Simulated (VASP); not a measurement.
# ZrS2 (P1) in VASP: notebook

ZrS2 is run at these levels: PBE; tasks: single point.

All numbers are computed with VASP 6.6.1; they aren't measurements. Logs are shortened: lines on timing, memory, paths and dates and some standing lists are left out, and cuts for length are marked.

### Step 1. The cell of the first run

The typed cell holds 3 atoms: a = 3.691 Å, b = 3.691 Å, c = 6.041 Å, α = 90.00°, β = 90.00°, γ = 120.00°.

### Step 2. Single point, PBE

The input, INCAR:

```
SYSTEM = ZrS2
PREC = Accurate
ENCUT = 400
EDIFF = 1E-6
ISMEAR = 0
SIGMA = 0.1
LREAL = .False.
LASPH = .True.
NELM = 120
ALGO = Normal
ISIF = 2
LWAVE = .False.
LCHARG = .False.
GGA = PE
NELECT = 26.0
NBANDS = 19
GGA_COMPAT = .False.
```

The input, KPOINTS:

```
regular mesh
0
Gamma
  3 3 1
  0 0 0
```

The input, POSCAR:

```
ZrS2
1.0
    3.6913825498      0.0000000000      0.0000000000
   -1.8456912749      3.1968310632      0.0000000000
    0.0000000000      0.0000000000      6.0410770100
Zr S
1 2
Direct
   -0.0013618846      0.0098807223      0.0031270914
    0.6715083180      0.3465850957      0.7391951787
    0.3323671286      0.6253007933      0.2519070685
```

Potentials or basis: VASP PAW PBE potentials, release 64 (Zr_sv, S).

Command:

```bash
$ cat potpaw_PBE.64/Zr_sv/POTCAR potpaw_PBE.64/S/POTCAR > POTCAR
$ mpirun -np 1 vasp_std > vasp.out
```

OUTCAR:

```text
SYSTEM = ZrS2
   PREC = Accurate
   ENCUT = 400
   EDIFF = 1E-6
   ISMEAR = 0
   LREAL = .False.
   LASPH = .True.
   NELM = 120
   ISIF = 2
   GGA = PE
   NELECT = 26.0

 ion  position               nearest neighbor table
   1  0.999  0.010  0.003-   3 2.48   3 2.61   2 2.65   2 2.65   2 2.68   3 2.75
   2  0.672  0.347  0.739-   1 2.65   1 2.65   1 2.68
   3  0.332  0.625  0.252-   1 2.48   1 2.61   1 2.75

  LATTYP: Found a hexagonal cell.
 ALAT       =     3.6913825498
 C/A-ratio  =     1.6365350728

  Lattice vectors:

 A1 = (   3.6913825498,   0.0000000000,   0.0000000000)
 A2 = (  -1.8456912749,   3.1968310632,   0.0000000000)
 A3 = (   0.0000000000,   0.0000000000,   6.0410770100)

Analysis of symmetry for initial positions (statically):
=====================================================================
 Subroutine PRICEL returns:
 Original cell was already a primitive cell.

 Routine SETGRP: Setting up the symmetry group for a
 hexagonal supercell.

 Subroutine GETGRP returns: Found  1 space group operations
 (whereof  1 operations were pure point group operations)
 out of a pool of 24 trial point group operations.

The static configuration has the point symmetry C_1 .

Analysis of symmetry for dynamics (positions and initial velocities):
=====================================================================
 Subroutine PRICEL returns:
 Original cell was already a primitive cell.

 Routine SETGRP: Setting up the symmetry group for a
 hexagonal supercell.

 Subroutine GETGRP returns: Found  1 space group operations
 (whereof  1 operations were pure point group operations)
 out of a pool of 24 trial point group operations.

The dynamic configuration has the point symmetry C_1 .

 Subroutine INISYM returns: Found  1 space group operations
 (whereof  1 operations are pure point group operations),
 and found     1 'primitive' translations

----------------------------------------------------------------------------------------

                                     Primitive cell

  volume of cell :      71.2891

  direct lattice vectors                    reciprocal lattice vectors
     3.691382550  0.000000000  0.000000000     0.270901210  0.156404887  0.000000000
    -1.845691275  3.196831063  0.000000000     0.000000000  0.312809773  0.000000000
     0.000000000  0.000000000  6.041077010     0.000000000  0.000000000  0.165533397

  length of vectors
     3.691382550  3.691382550  6.041077010     0.312809773  0.312809773  0.165533397

  position of ions in fractional coordinates (direct lattice)
     0.998638115  0.009880722  0.003127091
     0.671508318  0.346585096  0.739195179
     0.332367129  0.625300793  0.251907069

  ion indices of the primitive-cell ions
   primitive index   ion index
                 1           1
                 2           2
                 3           3

----------------------------------------------------------------------------------------

 KPOINTS: regular mesh

Automatic generation of k-mesh.
 Grid dimensions read from file:
 generate k-points for:    3    3    1

 Generating k-lattice:

  Cartesian coordinates                     Fractional coordinates (reciprocal lattice)
     0.090300403  0.052134962  0.000000000     0.333333333  0.000000000  0.000000000
     0.000000000  0.104269924  0.000000000     0.000000000  0.333333333  0.000000000
     0.000000000  0.000000000  0.165533397     0.000000000  0.000000000  1.000000000

  Length of vectors
     0.104269924  0.104269924  0.165533397

  Shift w.r.t. Gamma in fractional coordinates (k-lattice)
     0.000000000  0.000000000  0.000000000

 Subroutine IBZKPT returns following result:
 ===========================================

 Found      5 irreducible k-points:

 Following reciprocal coordinates:
            Coordinates               Weight
  0.000000  0.000000  0.000000      1.000000
  0.333333 -0.000000  0.000000      2.000000
  0.000000  0.333333  0.000000      2.000000
 -0.333333  0.333333  0.000000      2.000000
  0.333333  0.333333  0.000000      2.000000
   k-points           NKPTS =      5   k-points in BZ     NKDIM =      5   number of bands    NBANDS=     19
   number of dos      NEDOS =    301   number of ions     NIONS =      3
   total plane-waves  NPLWV =  23040
   dimension x,y,z NGX =    24 NGY =   24 NGZ =   40
   dimension x,y,z NGXF=    48 NGYF=   48 NGZF=   80
   ions per type =               1   2
   NGX,Y,Z   is equivalent  to a cutoff of  10.81, 10.81, 11.01 a.u.
   NGXF,Y,Z  is equivalent  to a cutoff of  21.62, 21.62, 22.02 a.u.
 SYSTEM =  ZrS2
   PREC   = accura    normal or accurate (medium, high low for compatibility)
   ISTART =      0    job   : 0-new  1-cont  2-samecut
   ICHARG =      2    charge: 1-file 2-atom 10-const
   ISPIN  =      1    spin polarized calculation?
   LNONCOLLINEAR =      F non collinear calculations
   LSORBIT =      F    spin-orbit coupling
   LASPH  =      T    aspherical Exc in radial PAW
   ENCUT  =  400.0 eV  29.40 Ry    5.42 a.u.   6.02  6.02  9.85*2*pi/ulx,y,z
   NELM   =    120;   NELMIN=  2; NELMDL= -5     # of ELM steps
   EDIFF  = 0.1E-05   stopping-criterion for ELM
   LREAL  =      F    real-space projection
[... 7 lines left out ...]
   TEBEG  =    0.0;   TEEND  =   0.0 temperature during run
   PSTRESS=    0.0 pullay stress
   NELECT =      26.0000    total number of electrons
   NUPDOWN=      -1.0000    fix difference up-down
   EMIN   =  10.00;   EMAX   =-10.00  energy-range for DOS
   EFERMI =   0.00;   METHOD = LEGACY
   ISMEAR =     0;   SIGMA  =   0.10  broadening in eV -4-tet -1-fermi 0-gaus
   EFERMI_NEDOS =   21; number of points for ismear=-14 and -15
   IALGO  =     38    algorithm
   IMIX   =      4    mixing-type and parameters
     AMIX     =   0.40;   BMIX     =  1.00
     AMIX_MAG =   1.60;   BMIX_MAG =  1.00
  volume/ion in A,a.u.               =      23.76       160.36
  Fermi-wavevector in a.u.,A,eV,Ry     =   1.169656  2.210330 18.614072  1.368096
  Thomas-Fermi vector in A             =   2.306126
   LORBIT       =      0    0 simple, 1 ext, 2 COOP (PROOUT), +10 PAW based schemes
   GGA     = PE    functional components
   LHFCALC =     F    Hartree Fock is set to
   AEXX    =    0.0000 exact exchange contribution
   IVDW    =     0    specifies the selected vdW correction
   LEPSILON=     F    determine dielectric tensor
   LRPA    =     F    only Hartree local field effects (RPA)
 non-spin polarized calculation
 Gauss-broadening in eV      SIGMA  =   0.10
  energy-cutoff  :      400.00
  volume of cell :       71.29
 maximum number of plane-waves:      1302
   NGX = 13   NGY = 13   NGZ = 19

 number of electron      26.0000002 magnetization

 Free energy of the ion-electron system (eV)
  ---------------------------------------------------
  ext. energy  EPLUGINS =         0.00000000
  ---------------------------------------------------
  free energy    TOTEN  =        -9.49487973 eV

  energy without entropy =       -9.49471432  energy(sigma->0) =       -9.49479702

 E-fermi :   7.0993     XC(G=0):  -9.9572

 val. band max:        6.8904840742   @ k =   0.0000   0.0000   0.0000
 cond. band min:       7.3227093672   @ k =   0.3333   0.3333   0.0000
 fundamental gap:      0.4322252930
 Fermi energy:         7.0992610291

 k-point     1 :       0.0000    0.0000    0.0000
  band No.  band energies     occupation
      1     -43.0170      2.00000
      2     -21.1359      2.00000
      3     -21.0894      2.00000
      4     -21.0730      2.00000
      5      -8.4085      2.00000
      6      -7.0512      2.00000
      7      -0.3407      2.00000
      8       2.0195      2.00000
      9       2.1338      2.00000
     10       3.9707      2.00000
     11       4.0703      2.00000
     12       4.1032      2.00000
     13       6.5397      2.00000
     14       6.7708      2.00000
     15       6.8905      1.99685
     16       8.6126      0.00000
     17       9.0181      0.00000
     18       9.3832      0.00000
     19       9.7384      0.00000

 k-point     2 :       0.3333   -0.0000    0.0000
  band No.  band energies     occupation
      1     -43.0027      2.00000
      2     -21.3132      2.00000
      3     -21.1433      2.00000
      4     -21.0424      2.00000
      5      -7.5996      2.00000
      6      -7.0979      2.00000
      7       0.6510      2.00000
      8       0.9718      2.00000
      9       1.5236      2.00000
     10       2.2487      2.00000
     11       2.8620      2.00000
     12       3.1531      2.00000
     13       5.8156      2.00000
     14       7.9299      0.00000
     15       8.0767      0.00000
     16       9.6109      0.00000
     17      10.0479      0.00000
     18      11.4731      0.00000
     19      11.7017      0.00000

 k-point     3 :       0.0000    0.3333    0.0000
  band No.  band energies     occupation
      1     -43.0025      2.00000
      2     -21.3423      2.00000
      3     -21.1196      2.00000
      4     -21.0412      2.00000
      5      -7.5595      2.00000
      6      -7.1481      2.00000
      7       0.6141      2.00000
      8       1.0170      2.00000
      9       1.5651      2.00000
     10       2.3993      2.00000
     11       2.9496      2.00000
     12       3.0851      2.00000
     13       5.6539      2.00000
     14       7.9315      0.00000
     15       8.0363      0.00000
     16       9.6585      0.00000
     17       9.9578      0.00000
     18      11.3516      0.00000
     19      11.5300      0.00000

 k-point     4 :      -0.3333    0.3333    0.0000
  band No.  band energies     occupation
      1     -43.0029      2.00000
      2     -21.2827      2.00000
      3     -21.1667      2.00000
      4     -21.0447      2.00000
      5      -7.6352      2.00000
      6      -7.0585      2.00000
      7       0.6577      2.00000
      8       0.9373      2.00000
      9       1.5085      2.00000
     10       2.1074      2.00000
     11       2.8770      2.00000
     12       3.1488      2.00000
     13       5.8918      2.00000
     14       7.9396      0.00000
     15       8.1168      0.00000
     16       9.8132      0.00000
     17      10.0514      0.00000
     18      11.4167      0.00000
     19      11.8554      0.00000

 k-point     5 :       0.3333    0.3333    0.0000
  band No.  band energies     occupation
      1     -42.9955      2.00000
      2     -21.3271      2.00000
      3     -21.2521      2.00000
      4     -21.0188      2.00000
      5      -7.1833      2.00000
      6      -7.0411      2.00000
      7       0.7087      2.00000
      8       0.8559      2.00000
      9       1.0394      2.00000
     10       1.9993      2.00000
     11       2.1988      2.00000
     12       2.6533      2.00000
     13       7.3227      0.00158
     14       7.7934      0.00000
     15       7.9407      0.00000
     16       9.4568      0.00000
     17       9.5253      0.00000
     18      11.0206      0.00000
     19      13.4732      0.00000

------------------------ aborting loop because EDIFF is reached ----------------------------------------

  FORCE on cell =-STRESS in cart. coord.  units (eV):
  Direction    XX          YY          ZZ          XY          YZ          ZX
  --------------------------------------------------------------------------------------
  -------------------------------------------------------------------------------------
  Total       15.3528008     17.2340390     18.6421472      0.3897279      1.7348854     -0.5409181
  in kB      345.0444807    387.3241168    418.9704594      8.7588876     38.9904514    -12.1567922
  external PRESSURE =     383.7796856 kB  Pullay stress =       0.0000000 kB

 VOLUME and BASIS-vectors are now :
 -----------------------------------------------------------------------------
  energy-cutoff  :      400.00
  volume of cell :       71.29
      direct lattice vectors                 reciprocal lattice vectors
     3.691382550  0.000000000  0.000000000     0.270901210  0.156404887  0.000000000
    -1.845691275  3.196831063  0.000000000     0.000000000  0.312809773  0.000000000
     0.000000000  0.000000000  6.041077010     0.000000000  0.000000000  0.165533397

 POSITION                                       TOTAL-FORCE (eV/Angst)
 -----------------------------------------------------------------------------------
      3.66812      0.03159      0.01889         0.594850     -1.214942     -1.083473
      1.83910      1.10797      4.46553        -0.059686     -0.099438      0.459110
      0.07278      1.99898      1.52179        -0.535163      1.314379      0.624363
 -----------------------------------------------------------------------------------
    total drift:                               -0.000050     -0.000098     -0.000305

  FREE ENERGIE OF THE ION-ELECTRON SYSTEM (eV)
  ---------------------------------------------------
  free  energy   TOTEN  =        -9.4948797282 eV

  energy  without entropy=       -9.4947143186  energy(sigma->0) =       -9.49479702
```

Wall time 5.2 s (1 thread of AMD EPYC 9R14, shared host); peak memory 0.12 GiB.

Results:

```yaml
Free_energy: -9.4949 eV
Largest_force: 1.733 eV/Å
```

Forces in eV/Å, atoms in the order of the input:
```
Zr   0.595 -1.215 -1.083
S   -0.060 -0.099  0.459
S   -0.535  1.314  0.624
```

Levels at points of the mesh, in eV from the Fermi level:
| k point | band 10 | band 11 | band 12 | band 13 | band 14 | band 15 | band 16 | band 17 |
| --- | --- | --- | --- | --- | --- | --- | --- | --- |
| (0.00, 0.00, 0.00) | -3.13 | -3.03 | -3.00 | -0.56 | -0.33 | -0.21 | 1.51 | 1.92 |

Caveat: the k points lie up to 1.04 Å⁻¹ apart; the cell carries a net charge on a neutralising background, which shifts energy and pressure; the cell is charged against a uniform background, so pressure and absolute levels hang on convention; forces of over 1 eV/Å act on the atoms, so gaps and moduli don't describe the material at rest.

(Part 1 of 2 ends here.)
